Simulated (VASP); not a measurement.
# NaWO3 (P4mm) in VASP: notebook

Runs on NaWO3. Level: PBEsol. Tasks: single point.

Everything below comes from runs of VASP 6.6.1. Logs are shortened: lines on timing, memory, paths and dates and some standing lists are left out, and cuts for length are marked.

## 1. The cell of the first run

Symmetry: P4mm, No. 99, tetragonal system. The conventional cell has a = 3.850 Å, b = 3.850 Å, c = 3.850 Å, α = 90.00°, β = 90.00°, γ = 90.00°. Na (site symmetry 4mm) has 12 O at 2.72 to 2.76 Å and 8 W at 3.33 Å within 3.6 Å. W (site symmetry 4mm) has 5 O at 1.47 to 1.93 Å within 2.0 Å. Within 2.0 Å of O (site symmetry 4mm) lie 1 W at 1.47 Å. Within 2.6 Å of O (site symmetry 2mm) lie 2 W at 1.93 Å and 2 O at 2.43 Å.

## 2. Single point, PBEsol (atom 3 (O) moved by (+0.000, -0.450) A along x and z)

File INCAR:

```
SYSTEM = NaWO3
ALGO = Normal
EDIFF = 1E-7
ENCUT = 520
GGA = PS
ISIF = 2
ISMEAR = 0
LASPH = .True.
LCHARG = .False.
LREAL = .False.
LWAVE = .False.
NBANDS = 28
NELM = 100
PREC = Accurate
SIGMA = 0.15
```

File KPOINTS:

```
k-points
0
Gamma
  12 12 12
  0 0 0
```

File POSCAR:

```
NaWO3
1.0
    3.8500000000      0.0000000000      0.0000000000
    0.0000000000      3.8500000000      0.0000000000
    0.0000000000      0.0000000000      3.8500000000
Na W O
1 1 3
Direct
    0.0000000000      0.0000000000      0.0000000000
    0.5000000000      0.5000000000      0.5000000000
    0.5000000000      0.5000000000     -0.1168831169
    0.0000000000      0.5000000000      0.5000000000
    0.5000000000      0.0000000000      0.5000000000
```

Potentials or basis: VASP PAW PBE potentials, release 64 (Na_pv, W_sv, O).

Started as:

```sh
$ cat potpaw_PBE.64/Na_pv/POTCAR potpaw_PBE.64/W_sv/POTCAR potpaw_PBE.64/O/POTCAR > POTCAR
$ mpirun -np 1 vasp_std > vasp.out
```

OUTCAR:

```text
SYSTEM = NaWO3
   EDIFF = 1E-7
   ENCUT = 520
   GGA = PS
   ISIF = 2
   ISMEAR = 0
   LASPH = .True.
   LREAL = .False.
   NELM = 100
   PREC = Accurate

 ion  position               nearest neighbor table
   1  0.000  0.000  0.000-
   2  0.500  0.500  0.500-   3 1.47   4 1.93   5 1.93   5 1.93   4 1.93   3 2.38
   3  0.500  0.500  0.883-   2 1.47   2 2.38
   4  0.000  0.500  0.500-   2 1.93   2 1.93
   5  0.500  0.000  0.500-   2 1.93   2 1.93

  LATTYP: Found a simple cubic cell.
 ALAT       =     3.8500000000

  Lattice vectors:

 A1 = (   3.8500000000,   0.0000000000,   0.0000000000)
 A2 = (   0.0000000000,   3.8500000000,   0.0000000000)
 A3 = (   0.0000000000,   0.0000000000,   3.8500000000)

Analysis of symmetry for initial positions (statically):
=====================================================================
 Subroutine PRICEL returns:
 Original cell was already a primitive cell.

 Routine SETGRP: Setting up the symmetry group for a
 simple cubic supercell.

 Subroutine GETGRP returns: Found  8 space group operations
 (whereof  8 operations were pure point group operations)
 out of a pool of 48 trial point group operations.

The static configuration has the point symmetry C_4v.

Analysis of symmetry for dynamics (positions and initial velocities):
=====================================================================
 Subroutine PRICEL returns:
 Original cell was already a primitive cell.

 Routine SETGRP: Setting up the symmetry group for a
 simple cubic supercell.

 Subroutine GETGRP returns: Found  8 space group operations
 (whereof  8 operations were pure point group operations)
 out of a pool of 48 trial point group operations.

The dynamic configuration has the point symmetry C_4v.

 Subroutine INISYM returns: Found  8 space group operations
 (whereof  8 operations are pure point group operations),
 and found     1 'primitive' translations

----------------------------------------------------------------------------------------

                                     Primitive cell

  volume of cell :      57.0666
[... 90 lines left out ...]
   LNONCOLLINEAR =      F non collinear calculations
   LSORBIT =      F    spin-orbit coupling
   LASPH  =      T    aspherical Exc in radial PAW
   ENCUT  =  520.0 eV  38.22 Ry    6.18 a.u.   7.16  7.16  7.16*2*pi/ulx,y,z
   NELM   =    100;   NELMIN=  2; NELMDL= -5     # of ELM steps
   EDIFF  = 0.1E-06   stopping-criterion for ELM
   LREAL  =      F    real-space projection
   EDIFFG = 0.1E-05   stopping-criterion for IOM
   NSW    =      0    number of steps for IOM
   IBRION =     -1    ionic relax: 0-MD 1-quasi-New 2-CG
   NFREE  =      0    steps in history (QN), initial steepest desc. (CG)
   ISIF   =      2    stress and relaxation
   ISYM   =      2    0-nonsym 1-usesym 2-fastsym
   POTIM  = 0.5000    time-step for ionic-motion
   TEBEG  =    0.0;   TEEND  =   0.0 temperature during run
   PSTRESS=    0.0 pullay stress
   NELECT =      39.0000    total number of electrons
   NUPDOWN=      -1.0000    fix difference up-down
   EMIN   =  10.00;   EMAX   =-10.00  energy-range for DOS
   EFERMI =   0.00;   METHOD = LEGACY
   ISMEAR =     0;   SIGMA  =   0.15  broadening in eV -4-tet -1-fermi 0-gaus
   EFERMI_NEDOS =   21; number of points for ismear=-14 and -15
   IALGO  =     38    algorithm
   IMIX   =      4    mixing-type and parameters
     AMIX     =   0.40;   BMIX     =  1.00
     AMIX_MAG =   1.60;   BMIX_MAG =  1.00
  volume/ion in A,a.u.               =      11.41        77.02
  Fermi-wavevector in a.u.,A,eV,Ry     =   1.442012  2.725008 28.291948  2.079400
  Thomas-Fermi vector in A             =   2.560580
   LORBIT       =      0    0 simple, 1 ext, 2 COOP (PROOUT), +10 PAW based schemes
   GGA     = PS    functional components
   LHFCALC =     F    Hartree Fock is set to
   AEXX    =    0.0000 exact exchange contribution
   IVDW    =     0    specifies the selected vdW correction
   LEPSILON=     F    determine dielectric tensor
   LRPA    =     F    only Hartree local field effects (RPA)
 non-spin polarized calculation
 Gauss-broadening in eV      SIGMA  =   0.15
  energy-cutoff  :      520.00
  volume of cell :       57.07
 maximum number of plane-waves:      1568
 NGX is ok and might be reduce to    30
   NGX = 15   NGY = 15   NGZ = 15

 number of electron      39.0000039 magnetization

 Free energy of the ion-electron system (eV)
  ---------------------------------------------------
  ext. energy  EPLUGINS =         0.00000000
  ---------------------------------------------------
  free energy    TOTEN  =       -36.83248974 eV

  energy without entropy =      -36.81873491  energy(sigma->0) =      -36.82561233

 E-fermi :   7.3201     XC(G=0): -11.0177

 val. band max:        7.2796094778   @ k =   0.1667   0.2500   0.2500
 cond. band min:       7.3395239249   @ k =   0.3333   0.2500   0.0000
 fundamental gap:      0.0599144471
 Fermi energy:         7.3201367567

 k-point     1 :       0.0000    0.0000    0.0000
  band No.  band energies     occupation
      1     -69.3324      2.00000
      2     -35.4967      2.00000
      3     -33.4791      2.00000
      4     -33.4791      2.00000
      5     -18.4130      2.00000
      6     -18.4130      2.00000
[... 733 lines left out ...]
     27      15.7532      0.00000
     28      17.0024      0.00000

 [... further k-points ...]

------------------------ aborting loop because EDIFF is reached ----------------------------------------

  FORCE on cell =-STRESS in cart. coord.  units (eV):
  Direction    XX          YY          ZZ          XY          YZ          ZX
  --------------------------------------------------------------------------------------
  -------------------------------------------------------------------------------------
  Total        6.6265523      6.6265523     41.5965783      0.0000000      0.0000000      0.0000000
  in kB      186.0441525    186.0441525   1167.8471394      0.0000000      0.0000000      0.0000000
  external PRESSURE =     513.3118148 kB  Pullay stress =       0.0000000 kB

 VOLUME and BASIS-vectors are now :
 -----------------------------------------------------------------------------
  energy-cutoff  :      520.00
  volume of cell :       57.07
      direct lattice vectors                 reciprocal lattice vectors
     3.850000000  0.000000000  0.000000000     0.259740260  0.000000000  0.000000000
     0.000000000  3.850000000  0.000000000     0.000000000  0.259740260  0.000000000
     0.000000000  0.000000000  3.850000000     0.000000000  0.000000000  0.259740260

 POSITION                                       TOTAL-FORCE (eV/Angst)
 -----------------------------------------------------------------------------------
      0.00000      0.00000      0.00000         0.000000     -0.000000     -0.031346
      1.92500      1.92500      1.92500         0.000000      0.000000    -26.908565
      1.92500      1.92500      3.40000         0.000000     -0.000000     30.386018
      0.00000      1.92500      1.92500         0.000000     -0.000000     -1.723054
      1.92500      0.00000      1.92500         0.000000     -0.000000     -1.723054
 -----------------------------------------------------------------------------------
    total drift:                                0.000000      0.000000      0.000089

  FREE ENERGIE OF THE ION-ELECTRON SYSTEM (eV)
  ---------------------------------------------------
  free  energy   TOTEN  =       -36.8324897366 eV

  energy  without entropy=      -36.8187349148  energy(sigma->0) =      -36.82561233
```

Run time: 3.3 min. Hardware: 1 thread of Intel Xeon 6975P-C (Granite Rapids), shared host; peak memory 0.38 GiB.

What came out:

```
Free energy            : -36.8325 eV
Pressure               : 51.3 GPa
Largest force          : 30.386 eV/Å
Band gap on the k mesh : zero (an odd number of electrons rules out a gap without spin polarisation)
```

Forces in eV/Å, atoms in the order of the input:
```
Na    0.000   0.000  -0.031
W     0.000   0.000 -26.909
O     0.000   0.000  30.386
O     0.000   0.000  -1.723
O     0.000   0.000  -1.723
```

Caveat: the cell differs from its parent crystal (atom 3 (O) moved by (+0.000, -0.450) A along x and z); atoms lie so close that the PAW spheres overlap strongly, which falsifies energies and pressures; the stress differs along the axes, from 19 to 117 GPa; the PAW data sets were made with another functional, which shifts forces and pressure a little; spin-orbit coupling is left out, which moves the levels of the heavy elements; an odd number of electrons without spin polarisation forces a metal; a magnetic or distorted state may lie lower.

## 3. Single point, PBEsol (atom 3 (O) moved by (+0.000, -0.225) A along x and z)

File INCAR:

```
SYSTEM = NaWO3
  PREC = Accurate
  ENCUT = 520
  EDIFF = 1E-6
  ISMEAR = 0
  SIGMA = 0.15
  LREAL = .FALSE.
  LASPH = .TRUE.
  NELM = 100
  ALGO = Normal
  ISIF = 2
  LWAVE = .FALSE.
  LCHARG = .FALSE.
  GGA = PS
  NBANDS = 28
```

File KPOINTS:

```
regular mesh
0
G
  12 12 12
  0 0 0
```

Edit POSCAR of step 2 so:

```diff
@@ -10,3 +10,3 @@
     0.5000000000      0.5000000000      0.5000000000
-    0.5000000000      0.5000000000     -0.1168831169
+    0.5000000000      0.5000000000     -0.0584415584
     0.0000000000      0.5000000000      0.5000000000
```

Potentials or basis: VASP PAW PBE potentials, release 64 (Na_pv, W_sv, O).

Started as:

```sh
$ cat potpaw_PBE.64/Na_pv/POTCAR potpaw_PBE.64/W_sv/POTCAR potpaw_PBE.64/O/POTCAR > POTCAR
$ mpirun -np 1 vasp_std > vasp.out
```

Run time: 3.2 min. Hardware: 1 thread of Intel Xeon 6975P-C (Granite Rapids), shared host; peak memory 0.38 GiB.

It converged, with:

* Free energy: -40.7687 eV
* Pressure: 16.3 GPa
* Largest force: 8.500 eV/Å
* Band gap on the k mesh: zero (an odd number of electrons rules out a gap without spin polarisation)

Forces on the atoms (eV/Å):
```
Na   0.000  0.000 -0.038
W    0.000  0.000 -6.461
O    0.000  0.000  8.500
O    0.000  0.000 -1.000
O    0.000  0.000 -1.000
```

Stress tensor (GPa, compression positive):
```
 9.20  0.00  0.00
 0.00  9.20  0.00
 0.00  0.00 30.41
```

Levels at points of the mesh, in eV from the Fermi level:
```csv
k point,band 15,band 16,band 17,band 18,band 19,band 20,band 21,band 22,band 23,band 24
"(0.00, 0.00, 0.00)",-5.03,-4.57,-4.42,-4.12,-4.12,-1.75,-1.17,-1.17,1.84,3.28
"(0.50, 0.00, 0.00)",-5.80,-5.77,-4.80,-4.65,-4.49,-1.10,1.48,1.53,3.49,4.63
"(0.00, 0.00, 0.50)",-5.72,-5.72,-4.84,-4.14,-4.14,-1.66,1.72,1.72,3.30,4.82
"(0.50, 0.50, 0.00)",-7.17,-5.33,-5.13,-5.13,-3.19,1.56,1.56,2.93,4.41,6.45
"(0.00, 0.50, 0.50)",-6.48,-5.28,-5.27,-5.06,-3.41,1.56,1.76,3.05,4.58,6.09
"(0.50, 0.50, 0.50)",-8.82,-8.46,-3.40,-3.40,-3.17,2.97,3.09,3.09,4.44,8.27
```

Caveat: the cell differs from its parent crystal (atom 3 (O) moved by (+0.000, -0.225) A along x and z); the stress differs along the axes, from 9 to 30 GPa; the PAW data sets were made with another functional, which shifts forces and pressure a little; spin-orbit coupling is left out, which moves the levels of the heavy elements; an odd number of electrons without spin polarisation forces a metal; a magnetic or distorted state may lie lower.

The gap in the log of VASP goes by the Fermi energy; the results here count the filled bands.